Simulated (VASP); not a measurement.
# VASP on NiSb (Breithauptite): levels and jobs varied

Several runs on NiSb (Breithauptite), each with its own level, job or cell. The steps: reference run, total energy, forces and stress (RPBE, atoms displaced), total energy, forces and stress (PBEsol + D3 + U, through ASE) and total energy, forces and stress (PBE + SOC, through ASE). Left out of this account: 1 further run (bands with PBE + U + SOC: it ended without a result to show). The start is a cell from a database of measured crystal structures.

Program: VASP 6.6.1. Level of theory: PBE, spin-polarised from a ferromagnetic start; plane waves and PAW (Sb, Ni), in the first sound run; inputs show where later runs differ. Results are calculated unless marked as measured.

The database entry behind the starting cell differs from later determinations by our own check (c about 0.3 % short), so it need not match the best structure at ambient conditions.

### Step 1. Starting point

It takes space group P6_3/mmc (No. 194, hexagonal). The conventional cell has a = 3.928 Å, b = 3.928 Å, c = 5.120 Å, α = 90.00°, β = 90.00°, γ = 120.00°. Nearest to Sb lie 6 Ni at 2.60 Å. Nearest to Ni lie 2 Ni at 2.56 Å and 6 Sb at 2.60 Å. Farther neighbours are not listed.

Coordinates:

```cif
data_structure
_symmetry_space_group_name_H-M 'P 1'
_symmetry_Int_Tables_number 1
_cell_length_a 3.9280
_cell_length_b 3.9280
_cell_length_c 5.1200
_cell_angle_alpha 90.000
_cell_angle_beta 90.000
_cell_angle_gamma 120.000
_cell_volume 68.41
loop_
_atom_site_label
_atom_site_type_symbol
_atom_site_fract_x
_atom_site_fract_y
_atom_site_fract_z
_atom_site_occupancy
Sb1 Sb 0.66667 0.33333 0.75000 1
Sb2 Sb 0.33333 0.66667 0.25000 1
Ni3 Ni 0.00000 0.00000 0.50000 1
Ni4 Ni 0.00000 0.00000 0.00000 1
```

### Step 2. Reference run

A single point gives energy, forces and stress at these settings. PBE, the usual starting point, adds the gradient of the density.

File INCAR:

```
SYSTEM = NiSb
PREC = Accurate
ENCUT = 400
EDIFF = 1E-06
NELM = 100
ISMEAR = -1
SIGMA = 0.05
LREAL = .FALSE.
ALGO = Normal
GGA = PE
ISPIN = 2
MAGMOM = 0 0 1 1
LMAXMIX = 4
LORBIT = 11
LWAVE = .FALSE.
LCHARG = .FALSE.
KPAR = 2
ISIF = 2
```

File POSCAR:

```
NiSb
1.0
    3.9280000000      0.0000000000      0.0000000000
   -1.9640000000      3.4017477861      0.0000000000
    0.0000000000      0.0000000000      5.1200000000
Sb Ni
2 2
Direct
    0.6666666667      0.3333333333      0.7500000000
    0.3333333333      0.6666666667      0.2500000000
    0.0000000000      0.0000000000      0.5000000000
    0.0000000000      0.0000000000      0.0000000000
```

File KPOINTS:

```
Automatic mesh
0
Gamma
8 8 5
0 0 0
```

Potentials, in the order of the species: Sb and Ni (PBE family, release 64).

Command:

```sh
> mpirun -np 2 vasp_std
```

The program printed:

```text
[banner, memory and clock lines left out]
running    2 mpi-ranks, on    1 nodes
 distrk:  each k-point on    1 cores,    2 groups
 distr:  one band on    1 cores,    1 groups

 POSCAR found type information on POSCAR SbNi
 POSCAR found :  2 types and       4 ions
 LDA part: xc-table for (Slater+PW92), standard interpolation
 POSCAR, INCAR and KPOINTS ok, starting setup
 FFT: planning ... GRIDC
 FFT: planning ... GRID_SOFT
 FFT: planning ... GRID
 WAVECAR not read
 entering main loop
       N       E                     dE             d eps       ncg     rms          rms(c)
DAV:   1     0.153391507239E+03    0.15339E+03   -0.10595E+04  2408   0.127E+03
DAV:   2    -0.137079448273E+02   -0.16710E+03   -0.16145E+03  2440   0.286E+02
DAV:   3    -0.213500883876E+02   -0.76421E+01   -0.74267E+01  2808   0.752E+01
DAV:   4    -0.215283797399E+02   -0.17829E+00   -0.17769E+00  2700   0.113E+01
DAV:   5    -0.215342751124E+02   -0.58954E-02   -0.58938E-02  2876   0.216E+00    0.142E+01
DAV:   6    -0.242868989255E+02   -0.27526E+01   -0.30350E+01  2668   0.103E+02    0.176E+01
DAV:   7    -0.202846773552E+02    0.40022E+01   -0.12028E+01  2664   0.730E+01    0.379E+00
DAV:   8    -0.203401096998E+02   -0.55432E-01   -0.12581E+00  3256   0.957E+00    0.256E+00
DAV:   9    -0.202849131180E+02    0.55197E-01   -0.22818E-01  2708   0.821E+00    0.630E-01
DAV:  10    -0.202862542239E+02   -0.13411E-02   -0.77466E-03  2692   0.931E-01    0.337E-01
DAV:  11    -0.202864819503E+02   -0.22773E-03   -0.97777E-04  2920   0.445E-01    0.210E-01
DAV:  12    -0.202862537103E+02    0.22824E-03   -0.72309E-04  2728   0.507E-01    0.459E-02
DAV:  13    -0.202862691803E+02   -0.15470E-04   -0.66359E-05  2564   0.561E-02    0.210E-02
DAV:  14    -0.202862700294E+02   -0.84909E-06   -0.50355E-06  2484   0.272E-02
   1 F= -.20286270E+02 E0= -.20276328E+02  d E =-.198840E-01  mag=     0.0001
```

Run time: 38 s. Hardware: 2 MPI ranks of Intel Xeon Platinum 8488C (Sapphire Rapids), shared host; peak memory 0.4 GiB; 75 s of CPU time.

The logs omit lines about the potential files and the build; timing stands in the text.

From OUTCAR (step 2):

```text
ion  position               nearest neighbor table
   1  0.667  0.333  0.750-   3 2.60   4 2.60   3 2.60   4 2.60   3 2.60   4 2.60   2 3.42   2 3.42
                             2 3.42   2 3.42   2 3.42   2 3.42
   2  0.333  0.667  0.250-   3 2.60   4 2.60   3 2.60   4 2.60   3 2.60   4 2.60   1 3.42   1 3.42
                             1 3.42   1 3.42   1 3.42   1 3.42
   3  0.000  0.000  0.500-   4 2.56   4 2.56   1 2.60   2 2.60   1 2.60   2 2.60   1 2.60   2 2.60

  LATTYP: Found a hexagonal cell.
 ALAT       =     3.9280000000
 C/A-ratio  =     1.3034623218

 Subroutine GETGRP returns: Found 24 space group operations
 (whereof 12 operations were pure point group operations)

The static configuration has the point symmetry D_3d.
 The point group associated with its full space group is D_6h.

 Found     30 irreducible k-points:

   k-points           NKPTS =     30   k-points in BZ     NKDIM =     30   number of bands    NBANDS=     20

   dimension x,y,z NGX =    28 NGY =   28 NGZ =   36
   dimension x,y,z NGXF=    56 NGYF=   56 NGZF=   72

   ENCUT  =  400.0 eV  29.40 Ry    5.42 a.u.   6.41  6.41  8.35*2*pi/ulx,y,z

   NELECT =      30.0000    total number of electrons

 k-points in reciprocal lattice and weights: Automatic mesh
   0.00000000  0.00000000  0.00000000       0.003
   0.12500000  0.00000000  0.00000000       0.019
   0.25000000  0.00000000  0.00000000       0.019
   0.37500000 -0.00000000  0.00000000       0.019
   0.50000000  0.00000000  0.00000000       0.009
   0.12500000  0.12500000  0.00000000       0.019
   0.25000000  0.12500000  0.00000000       0.038
   0.37500000  0.12500000  0.00000000       0.038
   0.25000000  0.25000000  0.00000000       0.019
[...]
0.25000000  0.25000000  0.40000000       0.038
   0.37500000  0.25000000  0.40000000       0.038

 average (electrostatic) potential at core
       1 -82.9841       2 -82.9841       3 -81.4753       4 -81.4753

 E-fermi :  10.0322

 spin component 1
 k-point     1 :       0.0000    0.0000    0.0000
  band No.  band energies     occupation
    ...
      9       7.9321      1.00000
     10       7.9321      1.00000
     11       8.7180      1.00000
     12       8.7180      1.00000
     13      10.0245      0.53817
     14      10.6602      0.00000
     15      10.6602      0.00000
     16      12.5468      0.00000
     17      12.5468      0.00000
     18      13.2094      0.00000
    ...

 k-point     2 :       0.1250    0.0000    0.0000
  band No.  band energies     occupation
    ...
     10       7.9672      1.00000
     11       8.7074      1.00000
     12       8.7195      1.00000
     13       9.4433      0.99999
     14       9.9615      0.80439
     15      10.0367      0.47748
     16      11.7862      0.00000
     17      13.0994      0.00000
     18      13.7739      0.00000
     19      14.6160      0.00000
    ...

 k-point     3 :       0.2500    0.0000    0.0000
  band No.  band energies     occupation
    ...
     11       8.3546      1.00000
     12       8.6842      1.00000
     13       8.7239      1.00000
     14       9.0815      1.00000
     15       9.7141      0.99828
     16      10.9042      0.00000
     17      12.6117      0.00000
     18      13.7244      0.00000
     19      14.2428      0.00000
     20      16.1375      0.00000

 k-point     4 :       0.3750   -0.0000    0.0000
  band No.  band energies     occupation
    ...
     11       8.1464      1.00000
     12       8.3098      1.00000
     13       8.6628      1.00000
     14       8.7301      1.00000
     15       9.0617      1.00000
     16      10.0629      0.35089
     17      11.5228      0.00000
     18      13.6691      0.00000
     19      13.9924      0.00000
     20      15.6478      0.00000

 k-point     5 :       0.5000    0.0000    0.0000
  band No.  band energies     occupation
    ...
     12       8.1852      1.00000
     13       8.4555      1.00000
     14       8.6592      1.00000
     15       8.7336      1.00000
     16       9.6963      0.99879
     17      11.2021      0.00000
     18      13.5037      0.00000
     19      14.0577      0.00000
     20      15.4277      0.00000

 k-point     6 :       0.1250    0.1250    0.0000
  band No.  band energies     occupation
    ...
     11       8.4944      1.00000
     12       8.6923      1.00000
     13       8.7207      1.00000
     14       9.2181      1.00000
     15       9.8240      0.98467
     16      12.0270      0.00000
     17      12.5045      0.00000
     18      13.0430      0.00000
     19      15.3343      0.00000
     20      15.3639      0.00000

  Total        1.5660798      1.5660798      1.3262313      0.0000000      0.0000000      0.0000000
  in kB       36.6759110     36.6759110     31.0589175      0.0000000      0.0000000      0.0000000
  external PRESSURE =      34.8035798 kB  Pullay stress =       0.0000000 kB

  energy-cutoff  :      400.00
  volume of cell :       68.41
      direct lattice vectors                 reciprocal lattice vectors
     3.928000000  0.000000000  0.000000000     0.254582485  0.146983266  0.000000000
    -1.964000000  3.401747786  0.000000000     0.000000000  0.293966532  0.000000000
     0.000000000  0.000000000  5.120000000     0.000000000  0.000000000  0.195312500

 POSITION                                       TOTAL-FORCE (eV/Angst)
 -----------------------------------------------------------------------------------
      1.96400      1.13392      3.84000         0.000000     -0.000000      0.000000
     -0.00000      2.26783      1.28000        -0.000000      0.000000      0.000000
      0.00000      0.00000      2.56000         0.000000      0.000000      0.000000
      0.00000      0.00000      0.00000         0.000000      0.000000      0.000000
 -----------------------------------------------------------------------------------
    total drift:                               -0.000000      0.000000     -0.000000

  FREE ENERGIE OF THE ION-ELECTRON SYSTEM (eV)
  ---------------------------------------------------
  free  energy   TOTEN  =       -20.2862700294 eV

  energy  without entropy=      -20.2663860129  energy(sigma->0) =      -20.27632802

 total charge
# of ion       s       p       d       tot
------------------------------------------
    1        1.130   1.224   0.076   2.430
    2        1.130   1.224   0.076   2.430
    3        0.451   0.487   8.462   9.400
    4        0.451   0.487   8.462   9.400
--------------------------------------------------
tot          3.162   3.421  17.077  23.660

 magnetization (x)
# of ion       s       p       d       tot
------------------------------------------
    1        0.000  -0.000  -0.000  -0.000
    2        0.000  -0.000  -0.000  -0.000
    3        0.000   0.000   0.000   0.000
    4        0.000   0.000   0.000   0.000
--------------------------------------------------
tot          0.000  -0.000   0.000   0.001

[... 6 further parts left out ...]
```

The moments of the start collapse, so the state is non-magnetic; other starts or orders were not tried. The k-mesh is coarse for a metal. LASPH is off, so gradient terms of the non-spherical density inside the spheres are left out; for open d or f shells this can shift gaps and moments. At this level the cell is under a pressure of 3.5 GPa, so at these settings it is away from equilibrium.

This step gave:

| Quantity | Value |
| --- | --- |
| SCF cycles | 14 |
| electrons | 30 |
| bands | 20 |
| irreducible k-points | 30 |
| symmetry operations | 24 |
| free energy (TOTEN) | -20.29 eV |
| energy at zero smearing | -20.28 eV |
| Fermi energy | 10.03 eV |
| pressure | 3.480 GPa |
| metallic | yes |

The spin moment in the PAW sphere vanishes on all atoms.

The pressure is 3.48 GPa and the largest force 0.000 eV/Å, so the cell is not at a minimum at these settings.

### Step 3. Total energy, forces and stress (RPBE, atoms displaced)

This step: RPBE, spin-polarised from a ferromagnetic start; plane waves and PAW (Sb, Ni) (VASP 6.6.1).

A single point gives energy, forces and stress at these settings. RPBE by itself binds more weakly than PBE and expands cells.

Edit INCAR of step 2 so:

```diff
@@ -6,6 +6,6 @@
 ISMEAR = -1
-SIGMA = 0.05
+SIGMA = 0.1
 LREAL = .FALSE.
 ALGO = Normal
-GGA = PE
+GGA = RP
 ISPIN = 2
```

File POSCAR:

```
NiSb
1.0
    3.9280000000      0.0000000000      0.0000000000
   -1.9640000000      3.4017477861      0.0000000000
    0.0000000000      0.0000000000      5.1200000000
Sb Ni
2 2
Direct
    0.6653170000      0.3352620000      0.7536850000
    0.3395280000      0.6669140000      0.2449290000
    0.0016720000      0.0146190000      0.5026020000
   -0.0027640000     -0.0034110000     -0.0048130000
```

File KPOINTS:

```
Automatic mesh
0
Gamma
6 6 4
0 0 0
```

Command:

```sh
> mpirun -np 2 vasp_std
```

The program printed:

```text
[banner, memory and clock lines left out]
running    2 mpi-ranks, on    1 nodes
 distrk:  each k-point on    1 cores,    2 groups
 distr:  one band on    1 cores,    1 groups

 POSCAR found type information on POSCAR SbNi
 POSCAR found :  2 types and       4 ions
|                                                                             |
|               ----> ADVICE to this user running VASP <----                  |
|                                                                             |
|     You enforced a specific xc type in the INCAR file but a different       |
|     [... a line on the potential file left out ...]
|     I HOPE YOU KNOW WHAT YOU ARE DOING!                                     |
|                                                                             |

 LDA part: xc-table for (Slater+PW92), standard interpolation
 POSCAR, INCAR and KPOINTS ok, starting setup
 FFT: planning ... GRIDC
 FFT: planning ... GRID_SOFT
 FFT: planning ... GRID
 WAVECAR not read
 entering main loop
       N       E                     dE             d eps       ncg     rms          rms(c)
DAV:   1     0.155989329981E+03    0.15599E+03   -0.10397E+04  6088   0.124E+03
DAV:   2    -0.115932249318E+02   -0.16758E+03   -0.16191E+03  6220   0.287E+02
DAV:   3    -0.192921646728E+02   -0.76989E+01   -0.74699E+01  6980   0.757E+01
DAV:   4    -0.194732614248E+02   -0.18110E+00   -0.18064E+00  6808   0.113E+01
DAV:   5    -0.194791603529E+02   -0.58989E-02   -0.58982E-02  7412   0.217E+00    0.138E+01
DAV:   6    -0.221171703767E+02   -0.26380E+01   -0.28180E+01  6820   0.993E+01    0.173E+01
DAV:   7    -0.183611127034E+02    0.37561E+01   -0.11408E+01  6736   0.705E+01    0.395E+00
DAV:   8    -0.184289591373E+02   -0.67846E-01   -0.12216E+00  8440   0.106E+01    0.267E+00
DAV:   9    -0.184240098799E+02    0.49493E-02   -0.47587E-01  8008   0.184E+01    0.268E+00
DAV:  10    -0.183702814209E+02    0.53728E-01   -0.23002E-01  7388   0.130E+01    0.582E-01
DAV:  11    -0.183727094273E+02   -0.24280E-02   -0.14397E-02  6556   0.108E+00    0.301E-01
DAV:  12    -0.183731454264E+02   -0.43600E-03   -0.11675E-03  7688   0.512E-01    0.184E-01
DAV:  13    -0.183729886032E+02    0.15682E-03   -0.74581E-04  6820   0.505E-01    0.487E-02
DAV:  14    -0.183730119838E+02   -0.23381E-04   -0.10460E-04  8684   0.140E-01    0.209E-02
DAV:  15    -0.183730128297E+02   -0.84588E-06   -0.78684E-06  6692   0.442E-02
   1 F= -.18373013E+02 E0= -.18333731E+02  d E =-.785631E-01  mag=     0.0000
```

Elapsed: 90 s, on 2 MPI ranks; peak memory 0.51 GiB; 3 min of CPU time.

OUTCAR, selected parts (step 3):

```text
 Subroutine GETGRP returns: Found  1 space group operations
 (whereof  1 operations were pure point group operations)

The static configuration has the point symmetry C_1 .

 Found     76 irreducible k-points:

   k-points           NKPTS =     76   k-points in BZ     NKDIM =     76   number of bands    NBANDS=     20

   NELECT =      30.0000    total number of electrons

 E-fermi :  10.2234

 spin component 1
 k-point     1 :       0.0000    0.0000    0.0000
  band No.  band energies     occupation
    ...
      9       8.0472      1.00000
     10       8.0501      1.00000
     11       8.8186      1.00000
     12       8.8343      1.00000
     13      10.1244      0.72895
     14      10.7080      0.00779
     15      10.8756      0.00147
     16      12.5972      0.00000
     17      12.6959      0.00000
     18      13.3218      0.00000
    ...

 k-point     2 :       0.1667    0.0000    0.0000
  band No.  band energies     occupation
    ...
     11       8.8023      1.00000
     12       8.8261      1.00000
     13       9.0521      0.99999
     14       9.8434      0.97812
     15      10.0386      0.86378
     16      11.6419      0.00000
     17      13.4428      0.00000
     18      13.6225      0.00000
     19      14.8467      0.00000
     20      15.9719      0.00000

 k-point     3 :       0.0000    0.1667    0.0000
  band No.  band energies     occupation
    ...
     11       8.7984      1.00000
     12       8.8343      1.00000
     13       9.0733      0.99999
     14       9.8399      0.97884
     15      10.0224      0.88178
     16      11.6271      0.00000
     17      13.4608      0.00000
     18      13.5968      0.00000
     19      14.8541      0.00000
     20      15.9482      0.00000

 k-point     4 :      -0.1667    0.1667    0.0000
  band No.  band energies     occupation
    ...
     11       8.8113      1.00000
     12       8.8212      1.00000
     13       9.1328      0.99998
     14       9.7816      0.98808
     15      10.0323      0.87110
     16      11.5964      0.00000
     17      13.4784      0.00000
     18      13.5645      0.00000
     19      14.8745      0.00000
     20      15.8835      0.00000

  Total        2.8944690      2.9794620      2.9187276      0.2005783     -0.0020189     -0.0539832
  in kB       67.7853636     69.7758088     68.3534754      4.6973294     -0.0472814     -1.2642276
  external PRESSURE =      68.6382159 kB  Pullay stress =       0.0000000 kB

 POSITION                                       TOTAL-FORCE (eV/Angst)
 -----------------------------------------------------------------------------------
      1.95491      1.14048      3.85887         0.003139      0.062622     -0.223359
      0.02385      2.26867      1.25404        -0.264031      0.114692      0.194856
     -0.02214      0.04973      2.57332         0.155319     -0.219582     -0.275591
      1.95984      3.39014      5.09536         0.105574      0.042269      0.304094
 -----------------------------------------------------------------------------------
    total drift:                               -0.000278      0.000374      0.000221

  FREE ENERGIE OF THE ION-ELECTRON SYSTEM (eV)
  ---------------------------------------------------
  free  energy   TOTEN  =       -18.3730128297 eV

  energy  without entropy=      -18.2944497764  energy(sigma->0) =      -18.33373130

 total charge
# of ion       s       p       d       tot
------------------------------------------
    1        1.124   1.227   0.079   2.430
    2        1.126   1.219   0.075   2.420
    3        0.446   0.475   8.452   9.372
    4        0.453   0.499   8.457   9.410
--------------------------------------------------
tot          3.149   3.420  17.063  23.631

 magnetization (x)
# of ion       s       p       d       tot
------------------------------------------
    1        0.000  -0.000  -0.000   0.000
    2        0.000  -0.000  -0.000   0.000
    3        0.000   0.000   0.000   0.000
    4        0.000   0.000   0.000   0.000
--------------------------------------------------
tot          0.000   0.000   0.000   0.000

[... 4 parts as in an earlier step ...]

[... 11 further parts left out ...]
```

The PAW data sets were made with PBE, which is usual practice but a small mismatch for other functionals.

Numbers from this step:

```yaml
scf_cycles: 15
irreducible_k_points: 76
symmetry_operations: 1
free_energy_toten: -18.37 eV
energy_at_zero_smearing: -18.33 eV
fermi_energy: 10.22 eV
pressure: 6.864 GPa
```

Force by atom:

| atom | x (eV/Å) | y (eV/Å) | z (eV/Å) | size |
| --- | --- | --- | --- | --- |
| Sb1 | 0.003 | 0.063 | -0.223 | 0.232 |
| Sb2 | -0.264 | 0.115 | 0.195 | 0.348 |
| Ni3 | 0.155 | -0.220 | -0.276 | 0.385 |
| Ni4 | 0.106 | 0.042 | 0.304 | 0.325 |

The pressure is 6.86 GPa and the largest force 0.385 eV/Å, so the cell is not at a minimum at these settings.

(Continued in part 2 of 3.)

[Lines on the potential files, build, host, timing and source positions are cut from VASP's logs without a mark.]

[Logs are printed without paths, hosts, clocks, repeated set-up lines and the standing remarks that a program may print on its own settings, such as how far it seeks lower states.]

[Hosts, paths, dates, database ids (printed as entryN), source tags and the programs' standing remarks are cut or masked in the printed files.]

[A measured line is paired with the nearest computed mode of its activity, which favours agreement.]

[In band tables of VASP the shares of atoms and orbitals are scaled to a sum of 1 inside the atoms' spheres.]
